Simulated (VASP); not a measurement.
# LuSb (Fm-3m) in VASP: single point with PBEsol

Aim: the single point of LuSb with PBEsol.

Program: VASP 6.6.1. These are calculated values, not measurements. Logs are shortened: lines on timing, memory, paths and dates and some standing lists are left out, and cuts for length are marked.

### 1 The cell of the first run

The structure is cubic, space group Fm-3m (No. 225). Conventional cell: a = 6.079 Å, b = 6.079 Å, c = 6.079 Å, α = 90.00°, β = 90.00°, γ = 90.00°. Within 4.0 Å of Lu (site symmetry m-3m) lie 6 Sb at 3.04 Å. Within 4.0 Å of Sb (site symmetry m-3m) lie 6 Lu at 3.04 Å.

### 2 Single point, PBEsol

Contents of INCAR:

```
ALGO = Normal ; EDIFF = 1E-7
ENCUT = 520 ; GGA = PS
ISIF = 2 ; ISMEAR = -1
LASPH = True ; LCHARG = True
LELF = True ; LREAL = False
LVHAR = True ; LWAVE = False
NBANDS = 22 ; NELM = 60
PREC = Accurate ; SIGMA = 0.05
```

Contents of KPOINTS:

```
k-points
0
Gamma
  9 9 9
```

Contents of POSCAR:

```
LuSb
1.0
    0.0000000000      3.0393308489      3.0393308489
    3.0393308489      0.0000000000      3.0393308489
    3.0393308489      3.0393308489      0.0000000000
Lu Sb
1 1
Direct
    0.0000000000      0.0000000000      0.0000000000
    0.5000000000      0.5000000000      0.5000000000
```

Potentials or basis: VASP PAW PBE potentials, release 64 (Lu, Sb).

Started as:

```bash
$ cat potpaw_PBE.64/Lu/POTCAR potpaw_PBE.64/Sb/POTCAR > POTCAR
$ mpirun -np 1 vasp_std > vasp.out
```

OUTCAR:

```text
EDIFF = 1E-7
   ENCUT = 520
   GGA = PS
   ISIF = 2
   ISMEAR = -1
   LASPH = True
   LREAL = False
   NELM = 60
   PREC = Accurate

 ion  position               nearest neighbor table
   1  0.000  0.000  0.000-   2 3.04   2 3.04   2 3.04   2 3.04   2 3.04   2 3.04
   2  0.500  0.500  0.500-   1 3.04   1 3.04   1 3.04   1 3.04   1 3.04   1 3.04

  LATTYP: Found a face centered cubic cell.
 ALAT       =     6.0786616978

  Lattice vectors:

 A1 = (   0.0000000000,   3.0393308489,   3.0393308489)
 A2 = (   3.0393308489,   0.0000000000,   3.0393308489)
 A3 = (   3.0393308489,   3.0393308489,   0.0000000000)

Analysis of symmetry for initial positions (statically):
=====================================================================
 Subroutine PRICEL returns:
 Original cell was already a primitive cell.

 Routine SETGRP: Setting up the symmetry group for a
 face centered cubic supercell.

 Subroutine GETGRP returns: Found 48 space group operations
 (whereof 48 operations were pure point group operations)
 out of a pool of 48 trial point group operations.

The static configuration has the point symmetry O_h .

Analysis of symmetry for dynamics (positions and initial velocities):
=====================================================================
 Subroutine PRICEL returns:
 Original cell was already a primitive cell.

 Routine SETGRP: Setting up the symmetry group for a
 face centered cubic supercell.

 Subroutine GETGRP returns: Found 48 space group operations
 (whereof 48 operations were pure point group operations)
 out of a pool of 48 trial point group operations.

The dynamic configuration has the point symmetry O_h .

 Subroutine INISYM returns: Found 48 space group operations
 (whereof 48 operations are pure point group operations),
 and found     1 'primitive' translations

----------------------------------------------------------------------------------------

                                     Primitive cell

  volume of cell :      56.1518

  direct lattice vectors                    reciprocal lattice vectors
     0.000000000  3.039330849  3.039330849    -0.164509895  0.164509895  0.164509895
     3.039330849  0.000000000  3.039330849     0.164509895 -0.164509895  0.164509895
     3.039330849  3.039330849  0.000000000     0.164509895  0.164509895 -0.164509895

  length of vectors
     4.298262907  4.298262907  4.298262907     0.284939497  0.284939497  0.284939497

  position of ions in fractional coordinates (direct lattice)
     0.000000000  0.000000000  0.000000000
     0.500000000  0.500000000  0.500000000

  ion indices of the primitive-cell ions
   primitive index   ion index
                 1           1
                 2           2

----------------------------------------------------------------------------------------

 KPOINTS: k-points

Automatic generation of k-mesh.
 Grid dimensions read from file:
 generate k-points for:    9    9    9

 Generating k-lattice:

  Cartesian coordinates                     Fractional coordinates (reciprocal lattice)
    -0.018278877  0.018278877  0.018278877     0.111111111  0.000000000  0.000000000
     0.018278877 -0.018278877  0.018278877     0.000000000  0.111111111  0.000000000
     0.018278877  0.018278877 -0.018278877     0.000000000  0.000000000  0.111111111

  Length of vectors
     0.031659944  0.031659944  0.031659944

  Shift w.r.t. Gamma in fractional coordinates (k-lattice)
     0.000000000  0.000000000  0.000000000

 Subroutine IBZKPT returns following result:
 ===========================================

 Found     35 irreducible k-points:

 Following reciprocal coordinates:
            Coordinates               Weight
  0.000000  0.000000  0.000000      1.000000
  0.111111  0.000000  0.000000      8.000000
  0.222222  0.000000  0.000000      8.000000
  0.333333  0.000000  0.000000      8.000000
  0.444444  0.000000  0.000000      8.000000
  0.111111  0.111111  0.000000      6.000000
[... 16 lines left out ...]
 -0.333333  0.333333  0.000000     12.000000
  0.444444  0.444444  0.000000      6.000000
 [... further k-points ...]
   k-points           NKPTS =     35   k-points in BZ     NKDIM =     35   number of bands    NBANDS=     22
   number of dos      NEDOS =    301   number of ions     NIONS =      2
   total plane-waves  NPLWV =  32768
   dimension x,y,z NGX =    32 NGY =   32 NGZ =   32
   dimension x,y,z NGXF=    64 NGYF=   64 NGZF=   64
   ions per type =               1   1
   NGX,Y,Z   is equivalent  to a cutoff of  12.38, 12.38, 12.38 a.u.
   NGXF,Y,Z  is equivalent  to a cutoff of  24.75, 24.75, 24.75 a.u.
 SYSTEM =  unknown system
   PREC   = accura    normal or accurate (medium, high low for compatibility)
   ISTART =      0    job   : 0-new  1-cont  2-samecut
   ICHARG =      2    charge: 1-file 2-atom 10-const
   ISPIN  =      1    spin polarized calculation?
   LNONCOLLINEAR =      F non collinear calculations
   LSORBIT =      F    spin-orbit coupling
   LASPH  =      T    aspherical Exc in radial PAW
   ENCUT  =  520.0 eV  38.22 Ry    6.18 a.u.   7.99  7.99  7.99*2*pi/ulx,y,z
   NELM   =     60;   NELMIN=  2; NELMDL= -5     # of ELM steps
   EDIFF  = 0.1E-06   stopping-criterion for ELM
   LREAL  =      F    real-space projection
   EDIFFG = 0.1E-05   stopping-criterion for IOM
   NSW    =      0    number of steps for IOM
   IBRION =     -1    ionic relax: 0-MD 1-quasi-New 2-CG
   NFREE  =      0    steps in history (QN), initial steepest desc. (CG)
   ISIF   =      2    stress and relaxation
   ISYM   =      2    0-nonsym 1-usesym 2-fastsym
   POTIM  = 0.5000    time-step for ionic-motion
   TEBEG  =    0.0;   TEEND  =   0.0 temperature during run
   PSTRESS=    0.0 pullay stress
   NELECT =      30.0000    total number of electrons
   NUPDOWN=      -1.0000    fix difference up-down
   EMIN   =  10.00;   EMAX   =-10.00  energy-range for DOS
   EFERMI =   0.00;   METHOD = LEGACY
   ISMEAR =    -1;   SIGMA  =   0.05  broadening in eV -4-tet -1-fermi 0-gaus
   EFERMI_NEDOS =   21; number of points for ismear=-14 and -15
   IALGO  =     38    algorithm
   IMIX   =      4    mixing-type and parameters
     AMIX     =   0.40;   BMIX     =  1.00
     AMIX_MAG =   1.60;   BMIX_MAG =  1.00
  volume/ion in A,a.u.               =      28.08       189.47
  Fermi-wavevector in a.u.,A,eV,Ry     =   1.328395  2.510303 24.009298  1.764634
  Thomas-Fermi vector in A             =   2.457636
   LORBIT       =      0    0 simple, 1 ext, 2 COOP (PROOUT), +10 PAW based schemes
   GGA     = PS    functional components
   LHFCALC =     F    Hartree Fock is set to
   AEXX    =    0.0000 exact exchange contribution
   IVDW    =     0    specifies the selected vdW correction
   LEPSILON=     F    determine dielectric tensor
   LRPA    =     F    only Hartree local field effects (RPA)
 non-spin polarized calculation
  energy-cutoff  :      520.00
  volume of cell :       56.15
 maximum number of plane-waves:      1528
   NGX = 15   NGY = 15   NGZ = 15

 number of electron      30.0000010 magnetization

 Free energy of the ion-electron system (eV)
  ---------------------------------------------------
  ext. energy  EPLUGINS =         0.00000000
  ---------------------------------------------------
  free energy    TOTEN  =       -11.53491257 eV

  energy without entropy =      -11.53070944  energy(sigma->0) =      -11.53281101

 E-fermi :   4.8329     XC(G=0): -10.4161

 val. band max:        4.8246788922   @ k =   0.1111   0.0000   0.0000
 cond. band min:       4.8468160109   @ k =  -0.4444   0.4444   0.0000
 fundamental gap:      0.0221371187
 Fermi energy:         4.8328877577

 k-point     1 :       0.0000    0.0000    0.0000
  band No.  band energies     occupation
      1     -51.7970      2.00000
      2     -22.4380      2.00000
      3     -22.4380      2.00000
      4     -22.4380      2.00000
      5      -5.6050      2.00000
      6      -0.5051      2.00000
[... 14 lines left out ...]
     21       8.3449      0.00000
     22      11.4979      0.00000

 k-point     2 :       0.1111    0.0000    0.0000
  band No.  band energies     occupation
      1     -51.7969      2.00000
      2     -22.4452      2.00000
      3     -22.4384      2.00000
      4     -22.4384      2.00000
      5      -5.4617      2.00000
      6      -0.5064      2.00000
[... 14 lines left out ...]
     21       9.3365      0.00000
     22      11.9217      0.00000

 k-point     3 :       0.2222    0.0000    0.0000
  band No.  band energies     occupation
      1     -51.7965      2.00000
      2     -22.4633      2.00000
      3     -22.4393      2.00000
      4     -22.4393      2.00000
      5      -5.0551      2.00000
      6      -0.5086      2.00000
[... 14 lines left out ...]
     21      10.7595      0.00000
     22      12.3389      0.00000

 k-point     4 :       0.3333    0.0000    0.0000
  band No.  band energies     occupation
      1     -51.7962      2.00000
      2     -22.4836      2.00000
      3     -22.4402      2.00000
      4     -22.4402      2.00000
      5      -4.4748      2.00000
      6      -0.5049      2.00000
[... 14 lines left out ...]
     21      10.4154      0.00000
     22      12.7377      0.00000

 k-point     5 :       0.4444    0.0000    0.0000
  band No.  band energies     occupation
      1     -51.7959      2.00000
      2     -22.4968      2.00000
      3     -22.4409      2.00000
      4     -22.4409      2.00000
      5      -3.9625      2.00000
      6      -0.4832      2.00000
[... 14 lines left out ...]
     21      10.7660      0.00000
     22      12.5281      0.00000

 k-point     6 :       0.1111    0.1111    0.0000
  band No.  band energies     occupation
      1     -51.7968      2.00000
      2     -22.4438      2.00000
      3     -22.4405      2.00000
      4     -22.4405      2.00000
      5      -5.4179      2.00000
      6      -0.5024      2.00000
[... 14 lines left out ...]
     21       9.9670      0.00000
     22      12.0687      0.00000

 k-point     7 :       0.2222    0.1111    0.0000
  band No.  band energies     occupation
      1     -51.7966      2.00000
      2     -22.4573      2.00000
      3     -22.4427      2.00000
      4     -22.4407      2.00000
      5      -5.1115      2.00000
      6      -0.5043      2.00000
[... 324 lines left out ...]
      6      -0.4938      2.00000
[... 14 lines left out ...]
     21      10.0826      0.00000
     22      14.3494      0.00000

 k-point    21 :       0.4444    0.3333    0.0000
  band No.  band energies     occupation
      1     -51.7956      2.00000
      2     -22.4829      2.00000
      3     -22.4582      2.00000
      4     -22.4553      2.00000
      5      -4.1736      2.00000
      6      -0.4945      2.00000
[... 14 lines left out ...]
     21      10.0241      0.00000
     22      13.9470      0.00000

 k-point    22 :      -0.4444    0.3333    0.0000
  band No.  band energies     occupation
      1     -51.7955      2.00000
      2     -22.4833      2.00000
      3     -22.4665      2.00000
      4     -22.4531      2.00000
      5      -3.9535      2.00000
      6      -0.4951      2.00000
[... 14 lines left out ...]
     21      10.3856      0.00000
     22      13.4318      0.00000

 k-point    23 :      -0.3333    0.3333    0.0000
  band No.  band energies     occupation
      1     -51.7955      2.00000
      2     -22.4771      2.00000
      3     -22.4745      2.00000
      4     -22.4483      2.00000
      5      -3.8675      2.00000
      6      -0.4943      2.00000
[... 14 lines left out ...]
     21      10.7069      0.00000
     22      13.1655      0.00000

 k-point    24 :       0.4444    0.4444    0.0000
  band No.  band energies     occupation
      1     -51.7954      2.00000
      2     -22.4875      2.00000
      3     -22.4585      2.00000
      4     -22.4585      2.00000
      5      -4.1286      2.00000
      6      -0.4952      2.00000
[... 14 lines left out ...]
     21      10.1765      0.00000
     22      15.4153      0.00000

 [... further k-points ...]

------------------------ aborting loop because EDIFF is reached ----------------------------------------

  FORCE on cell =-STRESS in cart. coord.  units (eV):
  Direction    XX          YY          ZZ          XY          YZ          ZX
  --------------------------------------------------------------------------------------
  -------------------------------------------------------------------------------------
  Total       -0.8208860     -0.8208860     -0.8208860      0.0000000     -0.0000000      0.0000000
  in kB      -23.4222972    -23.4222972    -23.4222972      0.0000000     -0.0000000      0.0000000
  external PRESSURE =     -23.4222972 kB  Pullay stress =       0.0000000 kB

 VOLUME and BASIS-vectors are now :
 -----------------------------------------------------------------------------
  energy-cutoff  :      520.00
  volume of cell :       56.15
      direct lattice vectors                 reciprocal lattice vectors
     0.000000000  3.039330849  3.039330849    -0.164509895  0.164509895  0.164509895
     3.039330849  0.000000000  3.039330849     0.164509895 -0.164509895  0.164509895
     3.039330849  3.039330849  0.000000000     0.164509895  0.164509895 -0.164509895

 POSITION                                       TOTAL-FORCE (eV/Angst)
 -----------------------------------------------------------------------------------
      0.00000      0.00000      0.00000         0.000000     -0.000000      0.000000
      3.03933      3.03933      3.03933        -0.000000      0.000000     -0.000000
 -----------------------------------------------------------------------------------
    total drift:                                0.000000     -0.000000     -0.000000

  FREE ENERGIE OF THE ION-ELECTRON SYSTEM (eV)
  ---------------------------------------------------
  free  energy   TOTEN  =       -11.5349125741 eV

  energy  without entropy=      -11.5307094441  energy(sigma->0) =      -11.53281101
```

Wall time 48 s (1 thread of Intel Xeon Platinum 8259CL at 2.50GHz (Skylake/Cascade Lake), shared host); peak memory 0.21 GiB.

What came out:

```
Free energy            : -11.5349 eV
Pressure               : -2.3 GPa
Band gap on the k mesh : zero (bands 15 and 16 overlap by 1.32 eV)
```

Levels at points of the mesh, in eV from the Fermi level:
```tsv
k point	band 11	band 12	band 13	band 14	band 15	band 16	band 17	band 18	band 19	band 20
(0.00, 0.00, 0.00)	-5.30	-5.30	0.80	0.80	0.80	1.14	1.14	1.14	1.88	1.88
```

Caveat: the PAW data sets were made with another functional, which shifts forces and pressure a little; spin-orbit coupling is left out, which moves the levels of the heavy elements.
